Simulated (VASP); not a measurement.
# GeRh with r2SCAN: from relaxation to properties

How well does r2SCAN reproduce what experiment finds for GeRh? The cell is relaxed first, and properties follow on it. The steps: relaxing cell and atoms (r2SCAN), density, ELF and potential (r2SCAN), bands along the symmetry lines (r2SCAN), density of states (r2SCAN), vibrations at Γ (r2SCAN) and field gradients at the nuclei (r2SCAN). The start is a cell from a database of measured crystal structures.

Method: r2SCAN; plane waves and PAW (Ge_d, Rh_pv), in VASP 6.6.1.

**Measured values to reproduce.**

“Strong Electron-Phonon Coupling Superconductivity Induced by a Low-lying Phonon in IrGe” (2018, arxiv:1803.07238) reports for RhGe, orthorhombic MnP-type, by single crystal X-ray diffraction (crystal grown from Bi flux): lattice constant a (a, Pnma setting) 5.704 ± 0.002 Å [measurement temperature not stated; flux-grown crystal]; lattice constant b (b, Pnma setting) 3.215 ± 0.001 Å [measurement temperature not stated; flux-grown crystal]; lattice constant c (c, Pnma setting) 6.504 ± 0.002 Å [measurement temperature not stated; flux-grown crystal].

Report form: the programs' logs are mostly left out.

### 1. Set-up

Before any relaxation, the start is as follows. Symmetry: Pnma, No. 62, orthorhombic system. Conventional cell: a = 5.700 Å, b = 3.250 Å, c = 6.480 Å, α = 90.00°, β = 90.00°, γ = 90.00°. Nearest to Ge lie 6 Rh at 2.49 to 2.57 Å. Nearest to Rh lie 6 Ge at 2.49 to 2.57 Å. Farther neighbours are not listed.

### 2. Relaxing cell and atoms (r2SCAN)

Properties are meant for the cell that this level of theory prefers, so cell and atoms are relaxed first (ISIF = 3) until forces and stress are small; EDIFFG sets the threshold. r2SCAN adds the kinetic-energy density, costs more than a GGA and is run with LASPH.

Input file INCAR:

```
SYSTEM = GeRh
PREC = Accurate
ENCUT = 410
EDIFF = 1E-06
NELM = 100
ISMEAR = 0
SIGMA = 0.05
LREAL = .FALSE.
ALGO = Normal
METAGGA = R2SCAN
LASPH = .TRUE.
NBANDS = 71
LORBIT = 11
LWAVE = .FALSE.
LCHARG = .FALSE.
KPAR = 4
IBRION = 2
NSW = 60
ISIF = 3
EDIFFG = -0.01
```

Input file POSCAR:

```
GeRh
1.0
    5.7000000000      0.0000000000      0.0000000000
    0.0000000000      3.2500000000      0.0000000000
    0.0000000000      0.0000000000      6.4800000000
Ge Rh
4 4
Direct
    0.8090000000      0.7500000000      0.5640000000
    0.1910000000      0.2500000000      0.4360000000
    0.6910000000      0.2500000000      0.0640000000
    0.3090000000      0.7500000000      0.9360000000
    0.9930000000      0.7500000000      0.2020000000
    0.0070000000      0.2500000000      0.7980000000
    0.5070000000      0.2500000000      0.7020000000
    0.4930000000      0.7500000000      0.2980000000
```

Input file KPOINTS:

```
Automatic mesh
0
Gamma
4 7 4
0 0 0
```

Potentials, in the order of the species: Ge_d and Rh_pv (PBE family, release 64).

Command:

```bash
$ mpirun -np 4 vasp_std
```

Run time: 21 min. Hardware: 4 MPI ranks of Intel Xeon Platinum 8259CL at 2.50GHz (Skylake/Cascade Lake), shared host; peak memory 1.3 GiB; 82 min of CPU time.

The k-mesh is coarse for a metal. The PAW data sets were made with PBE, which is usual practice but a small mismatch for other functionals. The run keeps the 8 symmetry operations of its start, so it cannot find a distortion of lower symmetry.

Step by step:

```csv
step,energy less that of the first step (eV),largest force (eV/Å),pressure (GPa),volume (Å³)
1,0.0000,0.1804,-0.38,120.04
2,-0.0077,0.0621,0.82,119.43
3,-0.0077,0.0636,0.78,119.44
4,-0.0089,0.0425,-0.70,120.39
5,-0.0100,0.0474,-0.08,120.00
6,-0.0108,0.0252,-0.07,119.97
7,-0.0112,0.0291,-0.06,119.93
8,-0.0112,0.0307,0.00,119.93
9,-0.0115,0.0131,-0.04,119.92
10,-0.0115,0.0056,-0.04,119.92
11,-0.0116,0.0063,-0.07,119.92
12,-0.0115,0.0049,0.19,119.77
13,-0.0116,0.0019,0.06,119.85
14,-0.0116,0.0023,0.03,119.86
```

```csv
"conventional cell, symmetrised",before,after,change
a (Å),5.700,5.676,-0.4 %
b (Å),3.250,3.251,+0.0 %
c (Å),6.480,6.495,+0.2 %
volume (Å³/atom),15.01,14.98,-0.2 %
```

The atoms that moved most (Å, as changes of fractional coordinates times the final cell):

```csv
atom,dx,dy,dz,length
Rh7,-0.016,0.000,0.006,0.017
Rh5,0.016,0.000,0.006,0.017
Rh6,-0.016,0.000,-0.006,0.017
Rh8,0.016,0.000,-0.006,0.017
Ge3,0.002,0.000,-0.017,0.017
Ge2,0.002,0.000,0.017,0.017
Ge1,-0.002,0.000,-0.017,0.017
Ge4,-0.002,0.000,0.017,0.017
```

Final coordinates:

```xyz
8
Lattice="5.6755 0.0000 0.0000 0.0000 3.2514 0.0000 0.0000 0.0000 6.4953" Properties=species:S:1:pos:R:3 pbc="T T T"
Ge    4.5893    2.4385    3.6466
Ge    1.0862    0.8128    2.8487
Ge    3.9240    0.8128    0.3990
Ge    1.7515    2.4385    6.0963
Rh    5.6522    2.4385    1.3182
Rh    0.0234    0.8128    5.1771
Rh    2.8612    0.8128    4.5658
Rh    2.8144    2.4385    1.9295
```

Numbers from this step:

```
electrons                       : 116
bands                           : 71
irreducible k-points            : 36
symmetry operations             : 8
free energy (TOTEN)             : -156.5191 eV
energy at zero smearing         : -156.5164 eV
Fermi energy                    : 9.467 eV
pressure                        : 0.03262 GPa
metallic                        : yes
SCF cycles over all ionic steps : 101
```

It ends with a largest force of 0.002 eV/Å and a pressure of 0.03 GPa. The volume lies -0.2 % from that of the database's start, which holds the thermal and zero-point expansion of its experiment.

### 3. Density, ELF and potential (r2SCAN)

A single point on the relaxed cell gives a clean self-consistent state, with density, ELF and potential written out.

Edit INCAR of step 2 so:

```diff
@@ -14,7 +14,5 @@
 LWAVE = .FALSE.
-LCHARG = .FALSE.
-KPAR = 4
-IBRION = 2
-NSW = 60
-ISIF = 3
-EDIFFG = -0.01
+LCHARG = .TRUE.
+ISIF = 2
+LELF = .TRUE.
+LVHAR = .TRUE.
```

Input file POSCAR:

```
GeRh
1.0
    5.6755439096      0.0000000000      0.0000000000
    0.0000000000      3.2513660861      0.0000000000
    0.0000000000      0.0000000000      6.4952860596
Ge Rh
4 4
Direct
    0.8086124110      0.7500000000      0.5614265768
    0.1913875890      0.2500000000      0.4385734232
    0.6913875890      0.2500000000      0.0614265768
    0.3086124110      0.7500000000      0.9385734232
    0.9958806712      0.7500000000      0.2029454263
    0.0041193288      0.2500000000      0.7970545737
    0.5041193288      0.2500000000      0.7029454263
    0.4958806712      0.7500000000      0.2970545737
```

KPOINTS is that of step 2.

Command:

```bash
$ mpirun -np 4 vasp_std
```

It took 2.8 min on 4 MPI ranks; peak memory 0.75 GiB.

This step gave:

| Quantity | Value |
| --- | --- |
| SCF cycles | 14 |
| bands | 72 |
| free energy (TOTEN) | -156.5180 eV |
| energy at zero smearing | -156.5153 eV |
| pressure | 0.02942 GPa |

Valence electrons inside each PAW sphere by angular momentum. Sphere charges, by row:

```csv
atom,s (e),p (e),d (e),tot (e)
Ge1,1.103,1.22,10.11,12.44
Ge2,1.103,1.22,10.11,12.44
Ge3,1.103,1.22,10.11,12.44
Ge4,1.103,1.22,10.11,12.44
Rh5,0.353,6.293,7.303,13.95
Rh6,0.353,6.293,7.303,13.95
Rh7,0.353,6.293,7.303,13.95
Rh8,0.353,6.293,7.303,13.95
```

Valence density in the ac plane at fractional y = 0.250, with atoms of Ge and Rh within 0.2 Å of it. It is the smooth field of the valence electrons, not physical close to the nuclei.

Ten even steps from '0' (0 e/Å³) to '9' (16 e/Å³), each cell a mean:
```
0000000000110000
2100000000000001
4310000000000013
5310000221000024
4200001453100013
1000002453100001
0000001232000000
0000000000000000
0024200000000000
0169500000000000
0158400000000000
0012100000000000
0000000000000000
0000000000000000
0000000000000000
0000000000352000
0000000001795000
0000000001573000
```
Columns run along a (5.7 Å), rows up along c (6.5 Å). Atoms in or near the plane, at fractional coordinates: Ge at (0.19, 0.44), Ge at (0.69, 0.06), Rh at (0.00, 0.80), Rh at (0.50, 0.70).

ELF in the ac plane at fractional y = 0.250, with atoms of Ge and Rh within 0.2 Å of it. It is the smooth field of the valence electrons, not physical close to the nuclei.

Ten even steps from '_' (0.02) to '@' (0.52), each cell a mean:
```
==========--==++%%@@%%%%@@@@**==
####++++++++++++**%%@@@@@@##****
::****==++====****++++####++**==
__==**==++==**##****====++==**::
==**++==++==##--..++**--====##**
##**==++++==**::__==**==++==++##
++**%%@@@@++******%%**==**++==++
%%@@@@@@@@%%++++****++++++====++
##%%**++##@@##==----==----::::++
****::--==%%%%**==--::....__..==
##**----==%%%%**==::....____..==
%%%%##**##%%##++----::..____..==
##%%%%####**++======++==--::::==
++****++==----==**######**++====
------::....::==##%%%%######**==
--::....____..==##%%==--++%%%%++
==::::..____..==****::--==%%%%**
------::::..::==**##----++@@%%++
```
Columns run along a (5.7 Å), rows up along c (6.5 Å). Atoms in or near the plane, at fractional coordinates: Ge at (0.19, 0.44), Ge at (0.69, 0.06), Rh at (0.00, 0.80), Rh at (0.50, 0.70).

Electrostatic potential energy in the ac plane at fractional y = 0.250, with atoms of Ge and Rh within 0.2 Å of it. With pseudopotentials it is smooth inside the atoms' cores, unlike the true potential.

Ten even steps from '0' (-62 eV) to '9' (3 eV), each cell a mean:
```
7899999997545888
3479999999888863
0158998767899830
0048985213699720
0159973000489841
4589972000489975
8899985212699999
9866788667999999
8532379999999999
8410158999999999
8410259999999999
9643479999999999
9987899999999999
9999999999989999
9999999998556899
9999999985213699
9999999974101589
9999999984112689
```
Columns run along a (5.7 Å; values clipped at the 3rd and 97th percentile), rows up along c (6.5 Å). Atoms in or near the plane, at fractional coordinates: Ge at (0.19, 0.44), Ge at (0.69, 0.06), Rh at (0.00, 0.80), Rh at (0.50, 0.70).

In this run the pressure is 0.03 GPa, small enough to go on.

### 4. Bands along the symmetry lines (r2SCAN)

The mesh alone shows little of the dispersion and can miss band extrema, so KPOINTS_OPT adds a path through the symmetry points after the self-consistent cycle.

Input file INCAR:

```
SYSTEM = GeRh
PREC = Accurate
ENCUT = 410
EDIFF = 1E-06
NELM = 100
ISMEAR = 0
SIGMA = 0.05
LREAL = .FALSE.
ALGO = Normal
METAGGA = R2SCAN
LASPH = .TRUE.
NBANDS = 83
LORBIT = 11
LWAVE = .FALSE.
LCHARG = .FALSE.
KPAR = 4
```

POSCAR is that of step 3.

KPOINTS is that of step 3.

Input file KPOINTS_OPT:

```
Line mode
12
Line-mode
Reciprocal
  0.00000000   0.00000000   0.00000000 GAMMA
  0.00000000  -0.50000000   0.00000000 X

  0.00000000  -0.50000000   0.00000000 X
 -0.50000000  -0.50000000   0.00000000 S

 -0.50000000  -0.50000000   0.00000000 S
 -0.50000000   0.00000000   0.00000000 Y

 -0.50000000   0.00000000   0.00000000 Y
  0.00000000   0.00000000   0.00000000 GAMMA

  0.00000000   0.00000000   0.00000000 GAMMA
  0.00000000   0.00000000  -0.50000000 Z

  0.00000000   0.00000000  -0.50000000 Z
  0.00000000  -0.50000000  -0.50000000 U

  0.00000000  -0.50000000  -0.50000000 U
 -0.50000000  -0.50000000  -0.50000000 R

 -0.50000000  -0.50000000  -0.50000000 R
 -0.50000000   0.00000000  -0.50000000 T

 -0.50000000   0.00000000  -0.50000000 T
  0.00000000   0.00000000  -0.50000000 Z

 -0.50000000   0.00000000   0.00000000 Y
 -0.50000000   0.00000000  -0.50000000 T

  0.00000000  -0.50000000  -0.50000000 U
  0.00000000  -0.50000000   0.00000000 X

 -0.50000000  -0.50000000   0.00000000 S
 -0.50000000  -0.50000000  -0.50000000 R
```

Command:

```bash
$ mpirun -np 4 vasp_std
```

It took 9.2 min on 4 MPI ranks; peak memory 1.8 GiB; 37 min of CPU time.

Spin-orbit coupling is off here; it would split degenerate levels.

This step gave:

```
bands    : 83
pressure : 0.04201 GPa
```

Electronic bands along the path, in eV, zero at the Fermi level; # counts the bands kept:

```csv
point,#21,#22,#23,#24,#25,#26,#27,#28
Γ,-1.41,-1.24,-1.14,-0.51,0.39,1.63,2.29,2.54
0.45 of the way,-1.49,-1.23,-0.14,-0.06,0.15,0.55,2.62,2.66
X,-0.81,-0.81,-0.29,-0.29,0.06,0.06,0.97,0.97
0.55 of the way,-0.47,-0.47,-0.24,-0.24,-0.21,-0.21,1.53,1.53
S,-0.58,-0.58,-0.20,-0.20,-0.20,-0.20,1.95,1.95
0.45 of the way,-1.28,-1.28,-0.40,-0.40,0.97,0.97,2.66,2.66
Y,-1.31,-1.31,-1.25,-1.25,1.83,1.83,4.06,4.06
0.55 of the way,-1.46,-1.37,-1.15,-0.82,0.64,2.32,2.73,3.44
Γ,-1.41,-1.24,-1.14,-0.51,0.39,1.63,2.29,2.54
0.55 of the way,-1.33,-1.29,-1.18,-1.03,0.59,2.05,2.40,2.86
Z,-1.26,-1.26,-1.24,-1.24,1.11,1.11,3.62,3.62
0.45 of the way,-1.20,-1.20,-0.70,-0.70,0.93,0.93,1.84,1.84
U,-1.24,-1.24,-0.53,-0.53,-0.08,-0.08,1.53,1.53
0.45 of the way,-1.31,-1.31,-0.41,-0.41,-0.15,-0.15,2.10,2.10
R,-1.48,-1.48,-0.25,-0.25,-0.25,-0.25,3.55,3.55
0.45 of the way,-1.49,-1.49,-0.02,-0.02,1.56,1.56,1.91,1.91
T,-1.49,-1.49,-0.53,-0.53,1.86,1.86,3.57,3.57
0.55 of the way,-1.33,-1.33,-0.85,-0.85,1.21,1.21,3.63,3.63
Z,-1.26,-1.26,-1.24,-1.24,1.11,1.11,3.62,3.62
jump to Y,-1.31,-1.31,-1.25,-1.25,1.83,1.83,4.06,4.06
0.45 of the way,-1.35,-1.35,-1.06,-1.06,1.96,1.96,3.57,3.57
T,-1.49,-1.49,-0.53,-0.53,1.86,1.86,3.57,3.57
jump to U,-1.24,-1.24,-0.53,-0.53,-0.08,-0.08,1.53,1.53
0.55 of the way,-0.98,-0.98,-0.46,-0.46,-0.02,-0.02,1.05,1.05
X,-0.81,-0.81,-0.29,-0.29,0.06,0.06,0.97,0.97
jump to S,-0.58,-0.58,-0.20,-0.20,-0.20,-0.20,1.95,1.95
```

Of the projections kept (Ge, Rh), the largest for each band there; the rest of the weight can lie on other orbitals:

```csv
point,#21,#22,#23,#24,#25,#26,#27,#28
Γ,Rh 0.98,Rh 0.97,Rh 0.99,Rh 0.82,Rh 0.89,Ge 0.78,Rh 0.71,Rh 0.74
X,Rh 0.85,Rh 0.85,Rh 0.91,Rh 0.91,Rh 0.80,Rh 0.80,Rh 0.87,Rh 0.87
S,Rh 0.89,Rh 0.89,Rh 0.87,Rh 0.87,Rh 0.87,Rh 0.87,Rh 0.72,Rh 0.72
Y,Rh 0.97,Rh 0.97,Rh 0.99,Rh 0.99,Rh 0.58,Rh 0.58,Ge 0.59,Ge 0.59
Γ,Rh 0.98,Rh 0.97,Rh 0.99,Rh 0.82,Rh 0.89,Ge 0.78,Rh 0.71,Rh 0.74
Z,Rh 0.65,Rh 0.65,Rh 0.99,Rh 0.99,Rh 0.88,Rh 0.88,Ge 0.63,Ge 0.63
```

There is no gap at this level.

### 5. Density of states (r2SCAN)

Here the states are counted by energy and projected on the atoms. The mesh is finer than in the run before.

Edit INCAR of step 4 so:

```diff
@@ -5,3 +5,3 @@
 NELM = 100
-ISMEAR = 0
+ISMEAR = -5
 SIGMA = 0.05
@@ -16 +16,2 @@
 KPAR = 4
+NEDOS = 2001
```

POSCAR is that of step 4.

Input file KPOINTS:

```
Automatic mesh
0
Gamma
6 10 5
0 0 0
```

Command:

```bash
$ mpirun -np 4 vasp_std
```

It took 5.6 min on 4 MPI ranks; peak memory 1.8 GiB.

With tetrahedra the forces and stress of a metal are not exact derivatives of the energy.

Numbers from this step:

| Property | Result |
| --- | --- |
| irreducible k-points | 72 |
| free energy (TOTEN) | -156.5130 eV |
| Fermi energy | 9.391 eV |
| pressure | 0.03951 GPa |
| DOS at the Fermi level | 3.441 states/eV/cell |

The density of states has structure finer than the step of the table below, so its rows give means over 1 eV, whole bins alone (the curve runs from -12.0 to 4.16 eV). Peaks (eV: height): total -3.9: 13.3, -3.7: 13.3, -2.6: 14.8, -1.3: 12.3; Rh d -3.9: 8.60, -3.7: 8.73, -2.6: 10.9, -1.3: 10.3; Ge p -5.3: 1.76, -4.2: 1.76, -3.9: 1.47, -3.7: 1.46; Rh p -8.6: 0.279, -3.3: 0.293, -2.6: 0.323, -2.3: 0.287; Rh s -9.3: 0.200, -5.3: 0.543, -4.2: 0.273, -3.9: 0.240.

States under -12.0 eV and over 4.2 eV are left out. Density of states against energy, zero at the Fermi level; means over each step; values in states/eV/cell:

```csv
energy (eV),total,Rh d,Ge p,Rh p,Rh s,Ge s
-11,1.55,0.0551,0.0405,0.0481,0.112,0.774
-10,1.33,0.120,0.0407,0.0391,0.0676,0.664
-9,4.02,0.578,0.0872,0.130,0.154,2.01
-8,0.409,0.0597,0.00696,0.0178,0.00425,0.214
-7,2.6e-4,5.3e-5,5.9e-5,0,4.3e-5,0
-6,2.21,0.685,0.498,0.0418,0.211,0.0340
-5,4.95,1.98,1.03,0.114,0.297,0.0864
-4,8.95,5.57,1.14,0.168,0.175,0.0566
-3,9.76,6.74,0.825,0.234,0.0907,0.0702
-2,9.02,6.65,0.574,0.229,0.0808,0.0529
-1,6.89,5.31,0.388,0.181,0.0671,0.0661
0,3.36,2.19,0.356,0.144,0.0758,0.0750
1,2.37,1.44,0.319,0.0811,0.0760,0.114
2,2.74,1.28,0.524,0.134,0.0759,0.192
3,3.20,1.23,0.695,0.151,0.108,0.298
```

The finer mesh and the other smearing move the Fermi level by -0.08 eV from the 4×7×4 run, one measure of the sampling error in the zero of the bands above. Of the states within 0.3 eV of the Fermi level, the largest shares in the PAW spheres are Rh d 65 % and Ge p 11 %. The rest lies in smaller channels or between the spheres.

(Continued in part 2 of 2.)

[Lines on the potential files, build, host, timing and source positions are cut from VASP's logs without a mark.]

[Logs are printed without paths, hosts, clocks, repeated set-up lines and the standing remarks that a program may print on its own settings, such as how far it seeks lower states.]

[Hosts, paths, dates, database ids (printed as entryN), source tags and the programs' standing remarks are cut or masked in the printed files.]

[A measured line is paired with the nearest computed mode of its activity, which favours agreement.]

[In band tables of VASP the shares of atoms and orbitals are scaled to a sum of 1 inside the atoms' spheres.]
